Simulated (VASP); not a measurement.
# MnRh (Pm-3m) in VASP: further runs

The runs below take MnRh through single point, with PBEsol.

All numbers are computed with VASP 6.6.1; they aren't measurements. Logs are shortened: lines on timing, memory, paths and dates and some standing lists are left out, and cuts for length are marked.

### Step 1. The cell of the first run

Symmetry: Pm-3m, No. 221, cubic system. The conventional cell has a = 3.107 Å, b = 3.107 Å, c = 3.107 Å, α = 90.00°, β = 90.00°, γ = 90.00°. Mn (site symmetry m-3m) is surrounded by 8 Rh at 2.69 Å. Rh (site symmetry m-3m) is surrounded by 8 Mn at 2.69 Å.

### Step 2. Single point, PBEsol, collinear spin, typed start (volume 14.998 Å^3 an atom, total moment held at 3.600 muB a cell)

INCAR

```
SYSTEM = MnRh
  PREC = Accurate
  ENCUT = 520
  EDIFF = 1E-6
  ISMEAR = 0
  SIGMA = 0.15
  LREAL = .False.
  LASPH = .True.
  NELM = 150
  ALGO = Fast
  ISIF = 2
  LWAVE = .False.
  LCHARG = .False.
  ISPIN = 2
  MAGMOM = 2.8 0.8
  LORBIT = 11
  NUPDOWN = 3.6
  LMAXMIX = 4
  GGA = PS
  NBANDS = 25
```

KPOINTS

```
regular mesh
0
Gamma
  16 16 16
  0 0 0
```

POSCAR

```
MnRh
1.0
    3.1070944006      0.0000000000      0.0000000000
    0.0000000000      3.1070944006      0.0000000000
    0.0000000000      0.0000000000      3.1070944006
Mn Rh
1 1
Direct
    0.0000000000      0.0000000000      0.0000000000
    0.5000000000      0.5000000000      0.5000000000
```

Potentials or basis: VASP PAW PBE potentials, release 64 (Mn_pv, Rh_pv).

Command:

```
$ cat potpaw_PBE.64/Mn_pv/POTCAR potpaw_PBE.64/Rh_pv/POTCAR > POTCAR
$ mpirun -np 1 vasp_std > vasp.out
```

OUTCAR:

```text
SYSTEM = MnRh
   PREC = Accurate
   ENCUT = 520
   EDIFF = 1E-6
   ISMEAR = 0
   LREAL = .False.
   LASPH = .True.
   NELM = 150
   ISIF = 2
   ISPIN = 2
   LORBIT = 11
   NUPDOWN = 3.6
   GGA = PS

 ion  position               nearest neighbor table
   1  0.000  0.000  0.000-   2 2.69   2 2.69   2 2.69   2 2.69   2 2.69   2 2.69   2 2.69   2 2.69

   2  0.500  0.500  0.500-   1 2.69   1 2.69   1 2.69   1 2.69   1 2.69   1 2.69   1 2.69   1 2.69

  LATTYP: Found a simple cubic cell.
 ALAT       =     3.1070944006

  Lattice vectors:

 A1 = (   3.1070944006,   0.0000000000,   0.0000000000)
 A2 = (   0.0000000000,   3.1070944006,   0.0000000000)
 A3 = (   0.0000000000,   0.0000000000,   3.1070944006)

Analysis of symmetry for initial positions (statically):
=====================================================================
 Subroutine PRICEL returns:
 Original cell was already a primitive cell.

 Routine SETGRP: Setting up the symmetry group for a
 simple cubic supercell.

 Subroutine GETGRP returns: Found 48 space group operations
 (whereof 48 operations were pure point group operations)
 out of a pool of 48 trial point group operations.

The static configuration has the point symmetry O_h .

Analysis of symmetry for dynamics (positions and initial velocities):
=====================================================================
 Subroutine PRICEL returns:
 Original cell was already a primitive cell.

 Routine SETGRP: Setting up the symmetry group for a
 simple cubic supercell.

 Subroutine GETGRP returns: Found 48 space group operations
 (whereof 48 operations were pure point group operations)
 out of a pool of 48 trial point group operations.

The dynamic configuration has the point symmetry O_h .

Analysis of structural, dynamic, and magnetic symmetry:
=====================================================================
 Subroutine PRICEL returns:
 Original cell was already a primitive cell.

 Routine SETGRP: Setting up the symmetry group for a
 simple cubic supercell.

 Subroutine GETGRP returns: Found 48 space group operations
 (whereof 48 operations were pure point group operations)
 out of a pool of 48 trial point group operations.

The overall configuration has the point symmetry O_h .

 Subroutine INISYM returns: Found 48 space group operations
 (whereof 48 operations are pure point group operations),
 and found     1 'primitive' translations

----------------------------------------------------------------------------------------

                                     Primitive cell

  volume of cell :      29.9960

  direct lattice vectors                    reciprocal lattice vectors
     3.107094401  0.000000000  0.000000000     0.321844100  0.000000000  0.000000000
     0.000000000  3.107094401  0.000000000     0.000000000  0.321844100  0.000000000
     0.000000000  0.000000000  3.107094401     0.000000000  0.000000000  0.321844100

  length of vectors
     3.107094401  3.107094401  3.107094401     0.321844100  0.321844100  0.321844100

  position of ions in fractional coordinates (direct lattice)
     0.000000000  0.000000000  0.000000000
     0.500000000  0.500000000  0.500000000

  ion indices of the primitive-cell ions
   primitive index   ion index
                 1           1
                 2           2

----------------------------------------------------------------------------------------

 KPOINTS: regular mesh

Automatic generation of k-mesh.
 Grid dimensions read from file:
 generate k-points for:   16   16   16

 Generating k-lattice:

  Cartesian coordinates                     Fractional coordinates (reciprocal lattice)
     0.020115256  0.000000000  0.000000000     0.062500000  0.000000000  0.000000000
     0.000000000  0.020115256  0.000000000     0.000000000  0.062500000  0.000000000
     0.000000000  0.000000000  0.020115256     0.000000000  0.000000000  0.062500000

  Length of vectors
     0.020115256  0.020115256  0.020115256

  Shift w.r.t. Gamma in fractional coordinates (k-lattice)
     0.000000000  0.000000000  0.000000000

 Subroutine IBZKPT returns following result:
 ===========================================

 Found    165 irreducible k-points:

 Following reciprocal coordinates:
            Coordinates               Weight
  0.000000  0.000000  0.000000      1.000000
  0.062500  0.000000  0.000000      6.000000
  0.125000  0.000000  0.000000      6.000000
  0.187500  0.000000  0.000000      6.000000
  0.250000  0.000000  0.000000      6.000000
  0.312500  0.000000  0.000000      6.000000
[... 16 lines left out ...]
  0.437500  0.125000  0.000000     24.000000
  0.500000  0.125000  0.000000     12.000000
 [... further k-points ...]
   k-points           NKPTS =    165   k-points in BZ     NKDIM =    165   number of bands    NBANDS=     25
   number of dos      NEDOS =    301   number of ions     NIONS =      2
   total plane-waves  NPLWV =  13824
   dimension x,y,z NGX =    24 NGY =   24 NGZ =   24
   dimension x,y,z NGXF=    48 NGYF=   48 NGZF=   48
   ions per type =               1   1
   NGX,Y,Z   is equivalent  to a cutoff of  12.84, 12.84, 12.84 a.u.
   NGXF,Y,Z  is equivalent  to a cutoff of  25.68, 25.68, 25.68 a.u.
 SYSTEM =  MnRh
   PREC   = accura    normal or accurate (medium, high low for compatibility)
   ISTART =      0    job   : 0-new  1-cont  2-samecut
   ICHARG =      2    charge: 1-file 2-atom 10-const
   ISPIN  =      2    spin polarized calculation?
   LNONCOLLINEAR =      F non collinear calculations
   LSORBIT =      F    spin-orbit coupling
   LASPH  =      T    aspherical Exc in radial PAW
   ENCUT  =  520.0 eV  38.22 Ry    6.18 a.u.   5.78  5.78  5.78*2*pi/ulx,y,z
   NELM   =    150;   NELMIN=  2; NELMDL= -5     # of ELM steps
   EDIFF  = 0.1E-05   stopping-criterion for ELM
   LREAL  =      F    real-space projection
   EDIFFG = 0.1E-04   stopping-criterion for IOM
   NSW    =      0    number of steps for IOM
   IBRION =     -1    ionic relax: 0-MD 1-quasi-New 2-CG
   NFREE  =      0    steps in history (QN), initial steepest desc. (CG)
   ISIF   =      2    stress and relaxation
   ISYM   =      2    0-nonsym 1-usesym 2-fastsym
   POTIM  = 0.5000    time-step for ionic-motion
   TEBEG  =    0.0;   TEEND  =   0.0 temperature during run
   PSTRESS=    0.0 pullay stress
   NELECT =      28.0000    total number of electrons
   NUPDOWN=       3.6000    fix difference up-down
   EMIN   =  10.00;   EMAX   =-10.00  energy-range for DOS
   EFERMI =   0.00;   METHOD = LEGACY
   ISMEAR =     0;   SIGMA  =   0.15  broadening in eV -4-tet -1-fermi 0-gaus
   EFERMI_NEDOS =   21; number of points for ismear=-14 and -15
   IALGO  =     68    algorithm
   IMIX   =      4    mixing-type and parameters
     AMIX     =   0.40;   BMIX     =  1.00
     AMIX_MAG =   1.60;   BMIX_MAG =  1.00
  volume/ion in A,a.u.               =      15.00       101.21
  Fermi-wavevector in a.u.,A,eV,Ry     =   1.599950  3.023467 34.828735  2.559840
  Thomas-Fermi vector in A             =   2.697162
   LORBIT       =     11    0 simple, 1 ext, 2 COOP (PROOUT), +10 PAW based schemes
   GGA     = PS    functional components
   LHFCALC =     F    Hartree Fock is set to
   AEXX    =    0.0000 exact exchange contribution
   IVDW    =     0    specifies the selected vdW correction
   LEPSILON=     F    determine dielectric tensor
   LRPA    =     F    only Hartree local field effects (RPA)
 spin polarized calculation
 RMM-DIIS sequential band-by-band and
 Gauss-broadening in eV      SIGMA  =   0.15
  energy-cutoff  :      520.00
  volume of cell :       30.00
 maximum number of plane-waves:       840
 NGX is ok and might be reduce to    24
   NGX = 11   NGY = 11   NGZ = 11

 number of electron      27.9999983 magnetization       3.5999989

 Free energy of the ion-electron system (eV)
  ---------------------------------------------------
  ext. energy  EPLUGINS =         0.00000000
  ---------------------------------------------------
  free energy    TOTEN  =       -17.64876533 eV

  energy without entropy =      -17.61057274  energy(sigma->0) =      -17.62966904

 E-fermi :   9.0642     XC(G=0): -12.9142

 val. band max:        9.0572213620   @ k =   0.5000   0.3125   0.2500
 cond. band min:       8.3310033273   @ k =   0.5000   0.5000   0.2500
 fundamental gap:     -0.7262180347
 Fermi energy:         8.3308001613

 spin component 1

 k-point     1 :       0.0000    0.0000    0.0000
  band No.  band energies     occupation
      1     -41.0201      1.00000
      2     -41.0201      1.00000
      3     -41.0201      1.00000
      4     -37.6040      1.00000
      5     -37.6040      1.00000
      6     -37.6040      1.00000
[... 17 lines left out ...]
     24      27.8143      0.00000
     25      27.8145      0.00000
[... 621 lines left out ...]
      3     -41.0125      1.00000
      4     -37.6924      1.00000
      5     -37.6139      1.00000
      6     -37.6022      1.00000
[... 17 lines left out ...]
     24      25.6486      0.00000
     25      26.7624      0.00000

 [... further k-points ...]

 spin component 2

 k-point     1 :       0.0000    0.0000    0.0000
  band No.  band energies     occupation
      1     -37.5776      1.00000
      2     -37.5776      1.00000
      3     -37.5776      1.00000
      4     -37.2795      1.00000
      5     -37.2795      1.00000
      6     -37.2795      1.00000
[... 17 lines left out ...]
     24      27.9018      0.00000
     25      27.9019      0.00000
[... 621 lines left out ...]
      3     -37.4637      1.00000
      4     -37.3835      1.00000
      5     -37.3733      1.00000
      6     -37.3607      1.00000
[... 17 lines left out ...]
     24      25.9454      0.00000
     25      27.4575      0.00000

 [... further k-points ...]
[... 5 lines left out ...]
  --------------------------------------------------------------------------------------
  -------------------------------------------------------------------------------------
  Total       -3.7523497     -3.7523497     -3.7523497      0.0000000      0.0000000     -0.0000000
  in kB     -200.4243772   -200.4243772   -200.4243772      0.0000000      0.0000000     -0.0000000
  external PRESSURE =    -200.4243772 kB  Pullay stress =       0.0000000 kB

 VOLUME and BASIS-vectors are now :
 -----------------------------------------------------------------------------
  energy-cutoff  :      520.00
  volume of cell :       30.00
      direct lattice vectors                 reciprocal lattice vectors
     3.107094401  0.000000000  0.000000000     0.321844100  0.000000000  0.000000000
     0.000000000  3.107094401  0.000000000     0.000000000  0.321844100  0.000000000
     0.000000000  0.000000000  3.107094401     0.000000000  0.000000000  0.321844100

 POSITION                                       TOTAL-FORCE (eV/Angst)
 -----------------------------------------------------------------------------------
      0.00000      0.00000      0.00000         0.000000      0.000000      0.000000
      1.55355      1.55355      1.55355         0.000000      0.000000      0.000000
 -----------------------------------------------------------------------------------
    total drift:                                0.000000      0.000000     -0.000000

  FREE ENERGIE OF THE ION-ELECTRON SYSTEM (eV)
  ---------------------------------------------------
  free  energy   TOTEN  =       -17.6487653341 eV

  energy  without entropy=      -17.6105727364  energy(sigma->0) =      -17.62966904

 total charge

# of ion       s       p       d       tot
------------------------------------------
    1        0.329   6.248   4.902  11.480
    2        0.365   6.231   7.097  13.692
--------------------------------------------------
tot          0.694  12.479  11.999  25.172

 magnetization (x)

# of ion       s       p       d       tot
------------------------------------------
    1        0.019   0.010   3.378   3.407
    2       -0.024  -0.019   0.156   0.114
--------------------------------------------------
tot         -0.004  -0.008   3.533   3.521
```

It took 2.1 min on 1 thread of Intel Xeon 6975P-C, shared host; peak memory 0.3 GiB.

What came out:

```
Free energy                                           : -17.6488 eV
Pressure                                              : -20.0 GPa
Net moment                                            : 3.60 μB per cell
Site moments                                          : Mn +3.41; Rh +0.11 μB
Valence electrons inside the program's atomic spheres : Mn 11.48; Rh 13.69
```

Caveat: the PAW data sets were made with another functional, which shifts forces and pressure a little; the total moment is fixed, so each spin has its own Fermi level.

### Step 3. Single point, PBEsol, collinear spin, typed start (volume 14.998 Å^3 an atom, total moment held at 2.700 muB a cell)

INCAR

```
ALGO = Normal ; EDIFF = 1E-6
ENCUT = 520 ; GGA = PS
ISIF = 2 ; ISMEAR = 0
ISPIN = 2 ; LASPH = True
LCHARG = True ; LELF = True
LMAXMIX = 4 ; LORBIT = 11
LREAL = False ; LVHAR = True
LWAVE = False ; MAGMOM = 2.1 0.6
NBANDS = 25 ; NELM = 150
NUPDOWN = 2.7 ; PREC = Accurate
SIGMA = 0.15
```

KPOINTS

```
k-points
0
Gamma
  16 16 16
```

POSCAR is that of step 2.

Potentials or basis: VASP PAW PBE potentials, release 64 (Mn_pv, Rh_pv).

Command:

```
$ cat potpaw_PBE.64/Mn_pv/POTCAR potpaw_PBE.64/Rh_pv/POTCAR > POTCAR
$ mpirun -np 1 vasp_std > vasp.out
```

It took 1.9 min on 1 thread of Intel Xeon 6975P-C, shared host; peak memory 0.3 GiB.

It converged, with:

- Free energy: -17.2919 eV
- Pressure: -22.2 GPa
- Net moment: 2.70 μB per cell
- Site moments: Mn +3.01; Rh -0.37 μB
- Valence electrons inside the program's atomic spheres: Mn 11.50; Rh 13.67

Caveat: the PAW data sets were made with another functional, which shifts forces and pressure a little; the total moment is fixed, so each spin has its own Fermi level.

(Continued in part 2 of 2.)
